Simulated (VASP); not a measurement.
# Hg8TeF15 (a cell with a defect) in VASP: further runs, part 2 of 2

VASP 6.6.1. Earlier steps stand in the parts before.

**3. Electric field gradients, PBE**

Input file INCAR:

```
PREC = Accurate
ENCUT = 520
EDIFF = 1E-8
ISMEAR = -1
SIGMA = 0.01
LREAL = Auto
LASPH = True
NELM = 100
ALGO = Fast
ISIF = 2
LWAVE = False
LCHARG = False
GGA = PE
LEFG = True
NELECT = 208.0
NBANDS = 122
```

Input file KPOINTS:

```
Automatic mesh
0
Gamma
  3 3 3
```

Input file POSCAR:

```
Hg8SF15
1.0
    0.0000000000      5.5400000000      5.5400000000
    5.5400000000      0.0000000000      5.5400000000
    5.5400000000      5.5400000000      0.0000000000
Hg S F
8 1 15
Direct
    0.0000000000      0.0000000000      0.0000000000
    0.0000000000      0.0000000000      0.5000000000
    0.0000000000      0.5000000000      0.0000000000
    0.0000000000      0.5000000000      0.5000000000
    0.5000000000      0.0000000000      0.0000000000
    0.5000000000      0.0000000000      0.5000000000
    0.5000000000      0.5000000000      0.0000000000
    0.5000000000      0.5000000000      0.5000000000
    0.1250000000      0.1250000000      0.1250000000
    0.1250000000      0.1250000000      0.6250000000
    0.1250000000      0.6250000000      0.1250000000
    0.1250000000      0.6250000000      0.6250000000
    0.6250000000      0.1250000000      0.1250000000
    0.6250000000      0.1250000000      0.6250000000
    0.6250000000      0.6250000000      0.1250000000
    0.6250000000      0.6250000000      0.6250000000
    0.3750000000      0.3750000000      0.3750000000
    0.3750000000      0.3750000000      0.8750000000
    0.3750000000      0.8750000000      0.3750000000
    0.3750000000      0.8750000000      0.8750000000
    0.8750000000      0.3750000000      0.3750000000
    0.8750000000      0.3750000000      0.8750000000
    0.8750000000      0.8750000000      0.3750000000
    0.8750000000      0.8750000000      0.8750000000
```

Potentials or basis: VASP PAW PBE potentials, release 64 (Hg, S, F).

Run with:

```console
$ cat potpaw_PBE.64/Hg/POTCAR potpaw_PBE.64/S/POTCAR potpaw_PBE.64/F/POTCAR > POTCAR
$ mpirun -np 1 vasp_std > vasp.out
```

OUTCAR:

```text
PREC = Accurate
   ENCUT = 520
   EDIFF = 1E-8
   ISMEAR = -1
   LREAL = Auto
   LASPH = True
   NELM = 100
   ISIF = 2
   GGA = PE
   NELECT = 208.0

 ion  position               nearest neighbor table
   1  0.000  0.000  0.000-   9 2.40  24 2.40  11 2.40  13 2.40  20 2.40  22 2.40  23 2.40  10 2.40

   2  0.000  0.000  0.500-  10 2.40  23 2.40  12 2.40  14 2.40  19 2.40  21 2.40   9 2.40  24 2.40

   3  0.000  0.500  0.000-  11 2.40  22 2.40  12 2.40  15 2.40  18 2.40  21 2.40   9 2.40  24 2.40
[... 13 lines left out ...]
  11  0.125  0.625  0.125-   3 2.40   1 2.40   4 2.40   7 2.40
  12  0.125  0.625  0.625-   4 2.40   3 2.40   2 2.40   8 2.40
  13  0.625  0.125  0.125-   5 2.40   1 2.40   6 2.40   7 2.40
  14  0.625  0.125  0.625-   6 2.40   5 2.40   2 2.40   8 2.40
[... 8 lines left out ...]
  23  0.875  0.875  0.375-   2 2.40   1 2.40   4 2.40   6 2.40
  24  0.875  0.875  0.875-   1 2.40   2 2.40   3 2.40   5 2.40

  LATTYP: Found a face centered cubic cell.
 ALAT       =    11.0800000000
[... 775 lines left out ...]

 Electric field gradients after diagonalization (V/A^2)
 (convention: |V_zz| > |V_xx| > |V_yy|)
----------------------------------------------------------------------
 ion       V_xx      V_yy      V_zz     asymmetry (V_yy - V_xx)/ V_zz
----------------------------------------------------------------------
   1      96.918    96.918  -193.836       0.000
   2      96.920    96.918  -193.838       0.000
   3      96.920    96.918  -193.838       0.000
   4      -2.352    -2.350     4.702       0.000
   5      96.920    96.918  -193.838       0.000
   6      -2.352    -2.350     4.702       0.000
[... 16 lines left out ...]
  23     -10.305   -10.136    20.441       0.008
  24      -0.001    -0.001     0.002       0.000
----------------------------------------------------------------------

           NMR quadrupolar parameters

 Cq : quadrupolar parameter    Cq=e*Q*V_zz/h
 eta: asymmetry parameters     (V_yy - V_xx)/ V_zz
 Q  : nuclear electric quadrupole moment in mb (millibarn)
----------------------------------------------------------------------
 ion       Cq(MHz)       eta       Q (mb)
----------------------------------------------------------------------
   1      -0.469       0.000       1.000
   2      -0.469       0.000       1.000
   3      -0.469       0.000       1.000
   4       0.011       0.000       1.000
   5      -0.469       0.000       1.000
   6       0.011       0.000       1.000
[... 16 lines left out ...]
  23       0.049       0.008       1.000
  24       0.000       0.000       1.000
----------------------------------------------------------------------
```

OSZICAR:

```text
N       E                     dE             d eps       ncg     rms          rms(c)
DAV:   1     0.205848667441E+04    0.20585E+04   -0.11573E+05   976   0.171E+03
DAV:   2     0.878118118349E+02   -0.19707E+04   -0.18840E+04  1056   0.455E+02
DAV:   3    -0.727951659173E+02   -0.16061E+03   -0.15809E+03  1086   0.135E+02
[... 13 lines left out ...]
RMM:  17    -0.606879803666E+02   -0.69282E-07   -0.10667E-06  1063   0.232E-03    0.318E-03
RMM:  18    -0.606879803817E+02   -0.15134E-07   -0.19926E-07   982   0.104E-03    0.266E-03
RMM:  19    -0.606879802743E+02    0.10736E-06   -0.71022E-08   852   0.867E-04    0.110E-03
RMM:  20    -0.606879802930E+02   -0.18717E-07   -0.17153E-08   658   0.324E-04    0.337E-04
RMM:  21    -0.606879802981E+02   -0.50713E-08   -0.50970E-09   595   0.191E-04
   1 F= -.60687980E+02 E0= -.60687118E+02  d E =-.172484E-02
```

stdout:

```text
POSCAR found type information on POSCAR HgS F
 POSCAR found :  3 types and      24 ions
 scaLAPACK will be used
 LDA part: xc-table for (Slater+PW92), standard interpolation
 POSCAR, INCAR and KPOINTS ok, starting setup
 FFT: planning ... GRIDC
 FFT: planning ... GRID_SOFT
 FFT: planning ... GRID
 WAVECAR not read
 entering main loop
 the old and the new charge density differ
 old charge density:   207.00000 new  208.00000
    0.348E+01
ion   1

ion   2

ion   3

ion   4

ion   5

ion   6

ion   7

ion   8

ion   9

ion  10

ion  11

ion  12

ion  13

ion  14

ion  15

ion  16

ion  17

ion  18

ion  19

ion  20

ion  21

ion  22

ion  23

ion  24
```

Run time: 4 min. Hardware: 1 thread of Intel Xeon Platinum 8559C (Emerald Rapids), shared host; peak memory 0.53 GiB.

Results:

```yaml
Free_energy: -60.6880 eV
Largest_force: 1.285 eV/Å
Band_gap_on_the_k_mesh: none (metal or under the smearing width)
```

Forces in eV/Å, atoms in the order of the input:
```
Hg  -0.368 -0.368 -0.368
Hg   0.368  0.368 -0.368
Hg   0.368 -0.368  0.368
Hg   0.090 -0.090 -0.090
Hg  -0.368  0.368  0.368
Hg  -0.090  0.090 -0.090
Hg  -0.090 -0.090  0.090
Hg   0.090  0.090  0.090
S    0.000  0.000  0.000
F    0.000  0.000  0.076
F    0.000  0.076  0.000
F   -0.076  0.000  0.000
F    0.076  0.000  0.000
F    0.000 -0.076  0.000
F    0.000  0.000 -0.076
F    0.000  0.000  0.000
F    0.000  0.000  0.000
F    0.000  0.000  1.285
F    0.000  1.285  0.000
F   -1.285  0.000  0.000
F    1.285  0.000  0.000
F    0.000 -1.285  0.000
F    0.000  0.000 -1.285
F    0.000  0.000  0.000
```

Electric field gradients, principal values (V/Å²):
```tsv
atom	Vxx	Vyy	Vzz
1 Hg	96.918	96.918	-193.836
2 Hg	96.918	96.920	-193.838
3 Hg	96.918	96.920	-193.838
4 Hg	-2.350	-2.352	4.702
5 Hg	96.918	96.920	-193.838
6 Hg	-2.350	-2.352	4.702
7 Hg	-2.350	-2.352	4.702
8 Hg	-2.352	-2.352	4.704
9 S	0.001	0.001	-0.002
10 F	3.078	11.768	-14.846
11 F	3.078	11.768	-14.846
12 F	3.079	11.767	-14.847
13 F	3.078	11.768	-14.846
14 F	3.079	11.767	-14.847
15 F	3.079	11.767	-14.847
16 F	-0.001	-0.001	0.002
17 F	-0.001	-0.001	0.002
18 F	-10.136	-10.307	20.443
19 F	-10.136	-10.307	20.443
20 F	-10.136	-10.305	20.441
21 F	-10.136	-10.307	20.443
22 F	-10.136	-10.305	20.441
23 F	-10.136	-10.305	20.441
24 F	-0.001	-0.001	0.002
```

Caveat: the cell carries a net charge on a neutralising background, which shifts energy and pressure; the cell is charged against a uniform background, so pressure and absolute levels hang on convention. Spin-orbit coupling is left out, which matters for the levels of Hg.
